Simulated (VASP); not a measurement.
# AgCl (Pm-3m) in VASP: further runs, part 3 of 7

VASP 6.6.1. Earlier steps stand in the parts before.

## 28. Equation of state, PBE, 20.85 Å³/atom

Input file INCAR:

```
SYSTEM = AgCl
  PREC = Accurate
  ENCUT = 520
  EDIFF = 1E-6
  ISMEAR = 0
  SIGMA = 0.05
  LREAL = .FALSE.
  LASPH = .TRUE.
  NELM = 100
  ALGO = Normal
  ISIF = 2
  LWAVE = .FALSE.
  LCHARG = .FALSE.
  GGA = PE
  ADDGRID = .FALSE.
```

Input file KPOINTS:

```
Automatic mesh
0
G
  3 3 3
  0 0 0
```

Input file POSCAR:

```
AgCl
1.0
    3.4679749440      0.0000000000      0.0000000000
    0.0000000000      3.4679749440      0.0000000000
    0.0000000000      0.0000000000      3.4679749440
Ag Cl
1 1
Direct
    0.0000000000      0.0000000000      0.0000000000
    0.5000000000      0.5000000000      0.5000000000
```

Launch:

```sh
> cat potpaw_PBE.64/Ag/POTCAR potpaw_PBE.64/Cl/POTCAR > POTCAR
> mpirun -np 1 vasp_std > vasp.out
```

It took 3.3 s on 1 thread of AMD EPYC 9R45 (Zen 5), shared host; peak memory 0.11 GiB.

The run converged, but some of its settings lie outside the range that counts as converged, so its numbers aren't taken as properties of the crystal.

What came out:

```yaml
Free_energy: -5.0348 eV
Pressure: -1.0 GPa
Band_gap_on_the_k_mesh: 0.80 eV, indirect (least direct gap 1.94 eV)
```

Caveat: the k mesh is coarse (spacing up to 0.60 Å⁻¹), so the values aren't converged; an odd mesh through Γ misses points on the zone boundary, where band edges often lie.

## 29. Equation of state, PBE, 19.64 Å³/atom

Edit INCAR of step 28 so:

```diff
@@ -2,3 +2,3 @@
   PREC = Accurate
-  ENCUT = 520
+  ENCUT = 340
   EDIFF = 1E-6
```

Input file KPOINTS:

```
Automatic mesh
0
G
  4 4 4
  0 0 0
```

Input file POSCAR:

```
AgCl
1.0
    3.3992840324      0.0000000000      0.0000000000
    0.0000000000      3.3992840324      0.0000000000
    0.0000000000      0.0000000000      3.3992840324
Ag Cl
1 1
Direct
    0.0000000000      0.0000000000      0.0000000000
    0.5000000000      0.5000000000      0.5000000000
```

Launch:

```sh
> cat potpaw_PBE.64/Ag/POTCAR potpaw_PBE.64/Cl/POTCAR > POTCAR
> mpirun -np 1 vasp_std > vasp.out
```

Wall time 2.9 s (1 thread of AMD EPYC 9R45 (Zen 5), shared host); peak memory 0.09 GiB.

The run converged, but some of its settings lie outside the range that counts as converged, so its numbers aren't taken as properties of the crystal.

Results:

```
Free energy            : -5.0892 eV
Pressure               : 1.1 GPa
Band gap on the k mesh : 0.57 eV, indirect (least direct gap 2.16 eV)
```

Caveat: the k mesh is coarse (spacing up to 0.46 Å⁻¹), so the values aren't converged.

## 30. Equation of state, PBE, 20.85 Å³/atom

INCAR is that of step 29.

KPOINTS is that of step 29.

Input file POSCAR:

```
AgCl
1.0
    3.4679749440      0.0000000000      0.0000000000
    0.0000000000      3.4679749440      0.0000000000
    0.0000000000      0.0000000000      3.4679749440
Ag Cl
1 1
Direct
    0.0000000000      0.0000000000      0.0000000000
    0.5000000000      0.5000000000      0.5000000000
```

Potentials or basis: VASP PAW PBE potentials, release 64 (Ag, Cl).

Launch:

```sh
> cat potpaw_PBE.64/Ag/POTCAR potpaw_PBE.64/Cl/POTCAR > POTCAR
> mpirun -np 1 vasp_std > vasp.out
```

It took 3.5 s on 1 thread of AMD EPYC 9R45 (Zen 5), shared host; peak memory 0.1 GiB.

These settings aren't checked as converged: the numbers below hold their error.

What came out:

```yaml
Free_energy: -5.0908 eV
Pressure: -1.7 GPa
Band_gap_on_the_k_mesh: 0.55 eV, indirect (least direct gap 1.95 eV)
```

Caveat: the k mesh is coarse (spacing up to 0.45 Å⁻¹), so the values aren't converged.

## 31. Equation of state, PBE, 19.64 Å³/atom

Edit INCAR of step 30 so:

```diff
@@ -2,3 +2,3 @@
   PREC = Accurate
-  ENCUT = 340
+  ENCUT = 650
   EDIFF = 1E-6
```

Input file KPOINTS:

```
Automatic mesh
0
G
  3 3 3
  0 0 0
```

Input file POSCAR:

```
AgCl
1.0
    3.3992840324      0.0000000000      0.0000000000
    0.0000000000      3.3992840324      0.0000000000
    0.0000000000      0.0000000000      3.3992840324
Ag Cl
1 1
Direct
    0.0000000000      0.0000000000      0.0000000000
    0.5000000000      0.5000000000      0.5000000000
```

Launch:

```sh
> cat potpaw_PBE.64/Ag/POTCAR potpaw_PBE.64/Cl/POTCAR > POTCAR
> mpirun -np 1 vasp_std > vasp.out
```

Run time: 3.5 s. Hardware: 1 thread of AMD EPYC 9R45 (Zen 5), shared host; peak memory 0.11 GiB.

The run converged, but some of its settings lie outside the range that counts as converged, so its numbers aren't taken as properties of the crystal.

Results:

| Item | Value |
| --- | --- |
| Free energy | -5.0290 eV |
| Pressure | 1.8 GPa |
| Band gap on the k mesh | 0.85 eV, indirect (least direct gap 2.14 eV) |

Caveat: the k mesh is coarse (spacing up to 0.62 Å⁻¹), so the values aren't converged; an odd mesh through Γ misses points on the zone boundary, where band edges often lie.

## 32. Equation of state, PBE, 20.85 Å³/atom

INCAR is that of step 31.

KPOINTS is that of step 31.

Input file POSCAR:

```
AgCl
1.0
    3.4679749440      0.0000000000      0.0000000000
    0.0000000000      3.4679749440      0.0000000000
    0.0000000000      0.0000000000      3.4679749440
Ag Cl
1 1
Direct
    0.0000000000      0.0000000000      0.0000000000
    0.5000000000      0.5000000000      0.5000000000
```

Launch:

```sh
> cat potpaw_PBE.64/Ag/POTCAR potpaw_PBE.64/Cl/POTCAR > POTCAR
> mpirun -np 1 vasp_std > vasp.out
```

It took 3.9 s on 1 thread of AMD EPYC 9R45 (Zen 5), shared host; peak memory 0.13 GiB.

These settings aren't checked as converged: the numbers below hold their error.

Results:

| Quantity | Value |
| --- | --- |
| Free energy | -5.0343 eV |
| Pressure | -1.0 GPa |
| Band gap on the k mesh | 0.80 eV, indirect (least direct gap 1.94 eV) |

Caveat: the k mesh is coarse (spacing up to 0.60 Å⁻¹), so the values aren't converged; an odd mesh through Γ misses points on the zone boundary, where band edges often lie.

## 33. Equation of state, PBE, 19.64 Å³/atom

Edit INCAR of step 32 so:

```diff
@@ -2,3 +2,3 @@
   PREC = Accurate
-  ENCUT = 650
+  ENCUT = 400
   EDIFF = 1E-6
```

Input file KPOINTS:

```
Automatic mesh
0
G
  4 4 4
  0 0 0
```

Input file POSCAR:

```
AgCl
1.0
    3.3992840324      0.0000000000      0.0000000000
    0.0000000000      3.3992840324      0.0000000000
    0.0000000000      0.0000000000      3.3992840324
Ag Cl
1 1
Direct
    0.0000000000      0.0000000000      0.0000000000
    0.5000000000      0.5000000000      0.5000000000
```

Potentials or basis: VASP PAW PBE potentials, release 64 (Ag, Cl).

Launch:

```sh
> cat potpaw_PBE.64/Ag/POTCAR potpaw_PBE.64/Cl/POTCAR > POTCAR
> mpirun -np 1 vasp_std > vasp.out
```

It took 3.5 s on 1 thread of AMD EPYC 9R45 (Zen 5), shared host; peak memory 0.1 GiB.

The run converged, but some of its settings lie outside the range that counts as converged, so its numbers aren't taken as properties of the crystal.

Results:

| Item | Value |
| --- | --- |
| Free energy | -5.0890 eV |
| Pressure | 1.4 GPa |
| Band gap on the k mesh | 0.57 eV, indirect (least direct gap 2.16 eV) |

Caveat: the k mesh is coarse (spacing up to 0.46 Å⁻¹), so the values aren't converged.

## 34. Equation of state, PBE, 20.85 Å³/atom

INCAR is that of step 33.

KPOINTS is that of step 33.

Input file POSCAR:

```
AgCl
1.0
    3.4679749440      0.0000000000      0.0000000000
    0.0000000000      3.4679749440      0.0000000000
    0.0000000000      0.0000000000      3.4679749440
Ag Cl
1 1
Direct
    0.0000000000      0.0000000000      0.0000000000
    0.5000000000      0.5000000000      0.5000000000
```

Launch:

```sh
> cat potpaw_PBE.64/Ag/POTCAR potpaw_PBE.64/Cl/POTCAR > POTCAR
> mpirun -np 1 vasp_std > vasp.out
```

Wall time 3.4 s (1 thread of AMD EPYC 9R45 (Zen 5), shared host); peak memory 0.1 GiB.

These settings aren't checked as converged: the numbers below hold their error.

What came out:

```yaml
Free_energy: -5.0906 eV
Pressure: -1.5 GPa
Band_gap_on_the_k_mesh: 0.56 eV, indirect (least direct gap 1.96 eV)
```

Caveat: the k mesh is coarse (spacing up to 0.45 Å⁻¹), so the values aren't converged.

## 35. Equation of state, PBE, 19.64 Å³/atom

Edit INCAR of step 34 so:

```diff
@@ -2,3 +2,3 @@
   PREC = Accurate
-  ENCUT = 400
+  ENCUT = 460
   EDIFF = 1E-6
```

KPOINTS is that of step 34.

Input file POSCAR:

```
AgCl
1.0
    3.3992840324      0.0000000000      0.0000000000
    0.0000000000      3.3992840324      0.0000000000
    0.0000000000      0.0000000000      3.3992840324
Ag Cl
1 1
Direct
    0.0000000000      0.0000000000      0.0000000000
    0.5000000000      0.5000000000      0.5000000000
```

Launch:

```sh
> cat potpaw_PBE.64/Ag/POTCAR potpaw_PBE.64/Cl/POTCAR > POTCAR
> mpirun -np 1 vasp_std > vasp.out
```

Wall time 3.6 s (1 thread of AMD EPYC 9R45 (Zen 5), shared host); peak memory 0.1 GiB.

These settings aren't checked as converged: the numbers below hold their error.

Results:

| Quantity | Value |
| --- | --- |
| Free energy | -5.0894 eV |
| Pressure | 1.5 GPa |
| Band gap on the k mesh | 0.57 eV, indirect (least direct gap 2.16 eV) |

Caveat: the k mesh is coarse (spacing up to 0.46 Å⁻¹), so the values aren't converged.

## 36. Equation of state, PBE, 20.85 Å³/atom

INCAR is that of step 35.

KPOINTS is that of step 35.

Input file POSCAR:

```
AgCl
1.0
    3.4679749440      0.0000000000      0.0000000000
    0.0000000000      3.4679749440      0.0000000000
    0.0000000000      0.0000000000      3.4679749440
Ag Cl
1 1
Direct
    0.0000000000      0.0000000000      0.0000000000
    0.5000000000      0.5000000000      0.5000000000
```

Potentials or basis: VASP PAW PBE potentials, release 64 (Ag, Cl).

Launch:

```sh
> cat potpaw_PBE.64/Ag/POTCAR potpaw_PBE.64/Cl/POTCAR > POTCAR
> mpirun -np 1 vasp_std > vasp.out
```

Run time: 3.3 s. Hardware: 1 thread of AMD EPYC 9R45 (Zen 5), shared host; peak memory 0.1 GiB.

These settings aren't checked as converged: the numbers below hold their error.

What came out:

```
Free energy            : -5.0912 eV
Pressure               : -1.3 GPa
Band gap on the k mesh : 0.56 eV, indirect (least direct gap 1.96 eV)
```

Caveat: the k mesh is coarse (spacing up to 0.45 Å⁻¹), so the values aren't converged.

## 37. Equation of state, PBE, 19.64 Å³/atom

Edit INCAR of step 36 so:

```diff
@@ -5,3 +5,3 @@
   ISMEAR = 0
-  SIGMA = 0.05
+  SIGMA = 0.2
   LREAL = .FALSE.
```

KPOINTS is that of step 36.

Input file POSCAR:

```
AgCl
1.0
    3.3992840324      0.0000000000      0.0000000000
    0.0000000000      3.3992840324      0.0000000000
    0.0000000000      0.0000000000      3.3992840324
Ag Cl
1 1
Direct
    0.0000000000      0.0000000000      0.0000000000
    0.5000000000      0.5000000000      0.5000000000
```

Launch:

```sh
> cat potpaw_PBE.64/Ag/POTCAR potpaw_PBE.64/Cl/POTCAR > POTCAR
> mpirun -np 1 vasp_std > vasp.out
```

Wall time 3.6 s (1 thread of AMD EPYC 9R45 (Zen 5), shared host); peak memory 0.1 GiB.

The run converged, but some of its settings lie outside the range that counts as converged, so its numbers aren't taken as properties of the crystal.

Results:

```yaml
Free_energy: -5.0896 eV
Pressure: 1.5 GPa
Band_gap_on_the_k_mesh: 0.57 eV, indirect (least direct gap 2.16 eV)
```

Caveat: the k mesh is coarse (spacing up to 0.46 Å⁻¹), so the values aren't converged.

## 38. Equation of state, PBE, 20.85 Å³/atom

INCAR is that of step 37.

KPOINTS is that of step 37.

Input file POSCAR:

```
AgCl
1.0
    3.4679749440      0.0000000000      0.0000000000
    0.0000000000      3.4679749440      0.0000000000
    0.0000000000      0.0000000000      3.4679749440
Ag Cl
1 1
Direct
    0.0000000000      0.0000000000      0.0000000000
    0.5000000000      0.5000000000      0.5000000000
```

Launch:

```sh
> cat potpaw_PBE.64/Ag/POTCAR potpaw_PBE.64/Cl/POTCAR > POTCAR
> mpirun -np 1 vasp_std > vasp.out
```

Run time: 3.5 s. Hardware: 1 thread of AMD EPYC 9R45 (Zen 5), shared host; peak memory 0.1 GiB.

The run converged, but some of its settings lie outside the range that counts as converged, so its numbers aren't taken as properties of the crystal.

What came out:

```
Free energy            : -5.0913 eV
Pressure               : -1.3 GPa
Band gap on the k mesh : 0.56 eV, indirect (least direct gap 1.96 eV)
```

Caveat: the k mesh is coarse (spacing up to 0.45 Å⁻¹), so the values aren't converged.

## 39. Equation of state, PBE, 19.64 Å³/atom

Edit INCAR of step 38 so:

```diff
@@ -5,3 +5,3 @@
   ISMEAR = 0
-  SIGMA = 0.2
+  SIGMA = 0.01
   LREAL = .FALSE.
```

KPOINTS is that of step 38.

Input file POSCAR:

```
AgCl
1.0
    3.3992840324      0.0000000000      0.0000000000
    0.0000000000      3.3992840324      0.0000000000
    0.0000000000      0.0000000000      3.3992840324
Ag Cl
1 1
Direct
    0.0000000000      0.0000000000      0.0000000000
    0.5000000000      0.5000000000      0.5000000000
```

Potentials or basis: VASP PAW PBE potentials, release 64 (Ag, Cl).

Launch:

```sh
> cat potpaw_PBE.64/Ag/POTCAR potpaw_PBE.64/Cl/POTCAR > POTCAR
> mpirun -np 1 vasp_std > vasp.out
```

It took 3.6 s on 1 thread of AMD EPYC 9R45 (Zen 5), shared host; peak memory 0.1 GiB.

These settings aren't checked as converged: the numbers below hold their error.

Results:

```yaml
Free_energy: -5.0894 eV
Pressure: 1.5 GPa
Band_gap_on_the_k_mesh: 0.57 eV, indirect (least direct gap 2.16 eV)
```

Caveat: the k mesh is coarse (spacing up to 0.46 Å⁻¹), so the values aren't converged.

## 40. Equation of state, PBE, 20.85 Å³/atom

INCAR is that of step 39.

KPOINTS is that of step 39.

Input file POSCAR:

```
AgCl
1.0
    3.4679749440      0.0000000000      0.0000000000
    0.0000000000      3.4679749440      0.0000000000
    0.0000000000      0.0000000000      3.4679749440
Ag Cl
1 1
Direct
    0.0000000000      0.0000000000      0.0000000000
    0.5000000000      0.5000000000      0.5000000000
```

Launch:

```sh
> cat potpaw_PBE.64/Ag/POTCAR potpaw_PBE.64/Cl/POTCAR > POTCAR
> mpirun -np 1 vasp_std > vasp.out
```

It took 3.3 s on 1 thread of AMD EPYC 9R45 (Zen 5), shared host; peak memory 0.1 GiB.

These settings aren't checked as converged: the numbers below hold their error.

What came out:

```yaml
Free_energy: -5.0912 eV
Pressure: -1.3 GPa
Band_gap_on_the_k_mesh: 0.56 eV, indirect (least direct gap 1.96 eV)
```

Caveat: the k mesh is coarse (spacing up to 0.45 Å⁻¹), so the values aren't converged.

## 41. Equation of state, PBE, 19.64 Å³/atom

Edit INCAR of step 40 so:

```diff
@@ -1,3 +1,3 @@
 SYSTEM = AgCl
-  PREC = Accurate
+  PREC = Low
   ENCUT = 460
@@ -5,3 +5,3 @@
   ISMEAR = 0
-  SIGMA = 0.01
+  SIGMA = 0.05
   LREAL = .FALSE.
```

KPOINTS is that of step 40.

Input file POSCAR:

```
AgCl
1.0
    3.3992840324      0.0000000000      0.0000000000
    0.0000000000      3.3992840324      0.0000000000
    0.0000000000      0.0000000000      3.3992840324
Ag Cl
1 1
Direct
    0.0000000000      0.0000000000      0.0000000000
    0.5000000000      0.5000000000      0.5000000000
```

Launch:

```sh
> cat potpaw_PBE.64/Ag/POTCAR potpaw_PBE.64/Cl/POTCAR > POTCAR
> mpirun -np 1 vasp_std > vasp.out
```

Wall time 2.6 s (1 thread of AMD EPYC 9R45 (Zen 5), shared host); peak memory 0.07 GiB.

These settings aren't checked as converged: the numbers below hold their error.

Results:

| Item | Value |
| --- | --- |
| Free energy | -5.0914 eV |
| Pressure | 1.6 GPa |
| Band gap on the k mesh | 0.57 eV, indirect (least direct gap 2.16 eV) |

Caveat: the k mesh is coarse (spacing up to 0.46 Å⁻¹), so the values aren't converged.

## 42. Equation of state, PBE, 20.85 Å³/atom

INCAR is that of step 41.

KPOINTS is that of step 41.

Input file POSCAR:

```
AgCl
1.0
    3.4679749440      0.0000000000      0.0000000000
    0.0000000000      3.4679749440      0.0000000000
    0.0000000000      0.0000000000      3.4679749440
Ag Cl
1 1
Direct
    0.0000000000      0.0000000000      0.0000000000
    0.5000000000      0.5000000000      0.5000000000
```

Potentials or basis: VASP PAW PBE potentials, release 64 (Ag, Cl).

Launch:

```sh
> cat potpaw_PBE.64/Ag/POTCAR potpaw_PBE.64/Cl/POTCAR > POTCAR
> mpirun -np 1 vasp_std > vasp.out
```

Run time: 2.6 s. Hardware: 1 thread of AMD EPYC 9R45 (Zen 5), shared host; peak memory 0.07 GiB.

The run converged, but some of its settings lie outside the range that counts as converged, so its numbers aren't taken as properties of the crystal.

Results:

```yaml
Free_energy: -5.0937 eV
Pressure: -1.3 GPa
Band_gap_on_the_k_mesh: 0.56 eV, indirect (least direct gap 1.96 eV)
```

Caveat: the k mesh is coarse (spacing up to 0.45 Å⁻¹), so the values aren't converged.

## 43. Equation of state, PBE, 19.64 Å³/atom

Edit INCAR of step 42 so:

```diff
@@ -1,3 +1,3 @@
 SYSTEM = AgCl
-  PREC = Low
+  PREC = Normal
   ENCUT = 460
```

KPOINTS is that of step 42.

Input file POSCAR:

```
AgCl
1.0
    3.3992840324      0.0000000000      0.0000000000
    0.0000000000      3.3992840324      0.0000000000
    0.0000000000      0.0000000000      3.3992840324
Ag Cl
1 1
Direct
    0.0000000000      0.0000000000      0.0000000000
    0.5000000000      0.5000000000      0.5000000000
```

Launch:

```sh
> cat potpaw_PBE.64/Ag/POTCAR potpaw_PBE.64/Cl/POTCAR > POTCAR
> mpirun -np 1 vasp_std > vasp.out
```

Run time: 2.5 s. Hardware: 1 thread of AMD EPYC 9R45 (Zen 5), shared host; peak memory 0.08 GiB.

The run converged, but some of its settings lie outside the range that counts as converged, so its numbers aren't taken as properties of the crystal.

What came out:

```yaml
Free_energy: -5.0894 eV
Pressure: 1.5 GPa
Band_gap_on_the_k_mesh: 0.57 eV, indirect (least direct gap 2.16 eV)
```

Caveat: the k mesh is coarse (spacing up to 0.46 Å⁻¹), so the values aren't converged.

## 44. Equation of state, PBE, 20.85 Å³/atom

INCAR is that of step 43.

KPOINTS is that of step 43.

Input file POSCAR:

```
AgCl
1.0
    3.4679749440      0.0000000000      0.0000000000
    0.0000000000      3.4679749440      0.0000000000
    0.0000000000      0.0000000000      3.4679749440
Ag Cl
1 1
Direct
    0.0000000000      0.0000000000      0.0000000000
    0.5000000000      0.5000000000      0.5000000000
```

Launch:

```sh
> cat potpaw_PBE.64/Ag/POTCAR potpaw_PBE.64/Cl/POTCAR > POTCAR
> mpirun -np 1 vasp_std > vasp.out
```

It took 2.7 s on 1 thread of AMD EPYC 9R45 (Zen 5), shared host; peak memory 0.08 GiB.

The run converged, but some of its settings lie outside the range that counts as converged, so its numbers aren't taken as properties of the crystal.

Results:

```
Free energy            : -5.0912 eV
Pressure               : -1.3 GPa
Band gap on the k mesh : 0.56 eV, indirect (least direct gap 1.96 eV)
```

Caveat: the k mesh is coarse (spacing up to 0.45 Å⁻¹), so the values aren't converged.

## 45. Equation of state, PBE, 19.64 Å³/atom

Edit INCAR of step 44 so:

```diff
@@ -1,3 +1,3 @@
 SYSTEM = AgCl
-  PREC = Normal
+  PREC = Accurate
   ENCUT = 460
@@ -6,3 +6,3 @@
   SIGMA = 0.05
-  LREAL = .FALSE.
+  LREAL = Auto
   LASPH = .TRUE.
```

KPOINTS is that of step 44.

Input file POSCAR:

```
AgCl
1.0
    3.3992840324      0.0000000000      0.0000000000
    0.0000000000      3.3992840324      0.0000000000
    0.0000000000      0.0000000000      3.3992840324
Ag Cl
1 1
Direct
    0.0000000000      0.0000000000      0.0000000000
    0.5000000000      0.5000000000      0.5000000000
```

Potentials or basis: VASP PAW PBE potentials, release 64 (Ag, Cl).

Launch:

```sh
> cat potpaw_PBE.64/Ag/POTCAR potpaw_PBE.64/Cl/POTCAR > POTCAR
> mpirun -np 1 vasp_std > vasp.out
```

Run time: 4.5 s. Hardware: 1 thread of AMD EPYC 9R45 (Zen 5), shared host; peak memory 0.1 GiB.

The run converged, but some of its settings lie outside the range that counts as converged, so its numbers aren't taken as properties of the crystal.

Results:

* Free energy: -5.0899 eV
* Pressure: 1.6 GPa
* Band gap on the k mesh: 0.57 eV, indirect (least direct gap 2.16 eV)

Caveat: the k mesh is coarse (spacing up to 0.46 Å⁻¹), so the values aren't converged.

## 46. Equation of state, PBE, 20.85 Å³/atom

INCAR is that of step 45.

KPOINTS is that of step 45.

Input file POSCAR:

```
AgCl
1.0
    3.4679749440      0.0000000000      0.0000000000
    0.0000000000      3.4679749440      0.0000000000
    0.0000000000      0.0000000000      3.4679749440
Ag Cl
1 1
Direct
    0.0000000000      0.0000000000      0.0000000000
    0.5000000000      0.5000000000      0.5000000000
```

Launch:

```sh
> cat potpaw_PBE.64/Ag/POTCAR potpaw_PBE.64/Cl/POTCAR > POTCAR
> mpirun -np 1 vasp_std > vasp.out
```

Run time: 4.6 s. Hardware: 1 thread of AMD EPYC 9R45 (Zen 5), shared host; peak memory 0.1 GiB.

The run converged, but some of its settings lie outside the range that counts as converged, so its numbers aren't taken as properties of the crystal.

Results:

| Item | Value |
| --- | --- |
| Free energy | -5.0915 eV |
| Pressure | -1.4 GPa |
| Band gap on the k mesh | 0.56 eV, indirect (least direct gap 1.96 eV) |

Caveat: the k mesh is coarse (spacing up to 0.45 Å⁻¹), so the values aren't converged.

## 47. Equation of state, PBE, 19.64 Å³/atom

Edit INCAR of step 46 so:

```diff
@@ -3,6 +3,6 @@
   ENCUT = 460
-  EDIFF = 1E-6
+  EDIFF = 0.01
   ISMEAR = 0
   SIGMA = 0.05
-  LREAL = Auto
+  LREAL = .FALSE.
   LASPH = .TRUE.
```

KPOINTS is that of step 46.

Input file POSCAR:

```
AgCl
1.0
    3.3992840324      0.0000000000      0.0000000000
    0.0000000000      3.3992840324      0.0000000000
    0.0000000000      0.0000000000      3.3992840324
Ag Cl
1 1
Direct
    0.0000000000      0.0000000000      0.0000000000
    0.5000000000      0.5000000000      0.5000000000
```

Launch:

```sh
> cat potpaw_PBE.64/Ag/POTCAR potpaw_PBE.64/Cl/POTCAR > POTCAR
> mpirun -np 1 vasp_std > vasp.out
```

Wall time 2.6 s (1 thread of AMD EPYC 9R45 (Zen 5), shared host); peak memory 0.1 GiB.

These settings aren't checked as converged: the numbers below hold their error.

Results:

```
Free energy            : -5.0896 eV
Pressure               : 0.3 GPa
Band gap on the k mesh : 0.57 eV, indirect (least direct gap 2.18 eV)
```

Caveat: the k mesh is coarse (spacing up to 0.46 Å⁻¹), so the values aren't converged.

(Continued in part 4 of 7.)
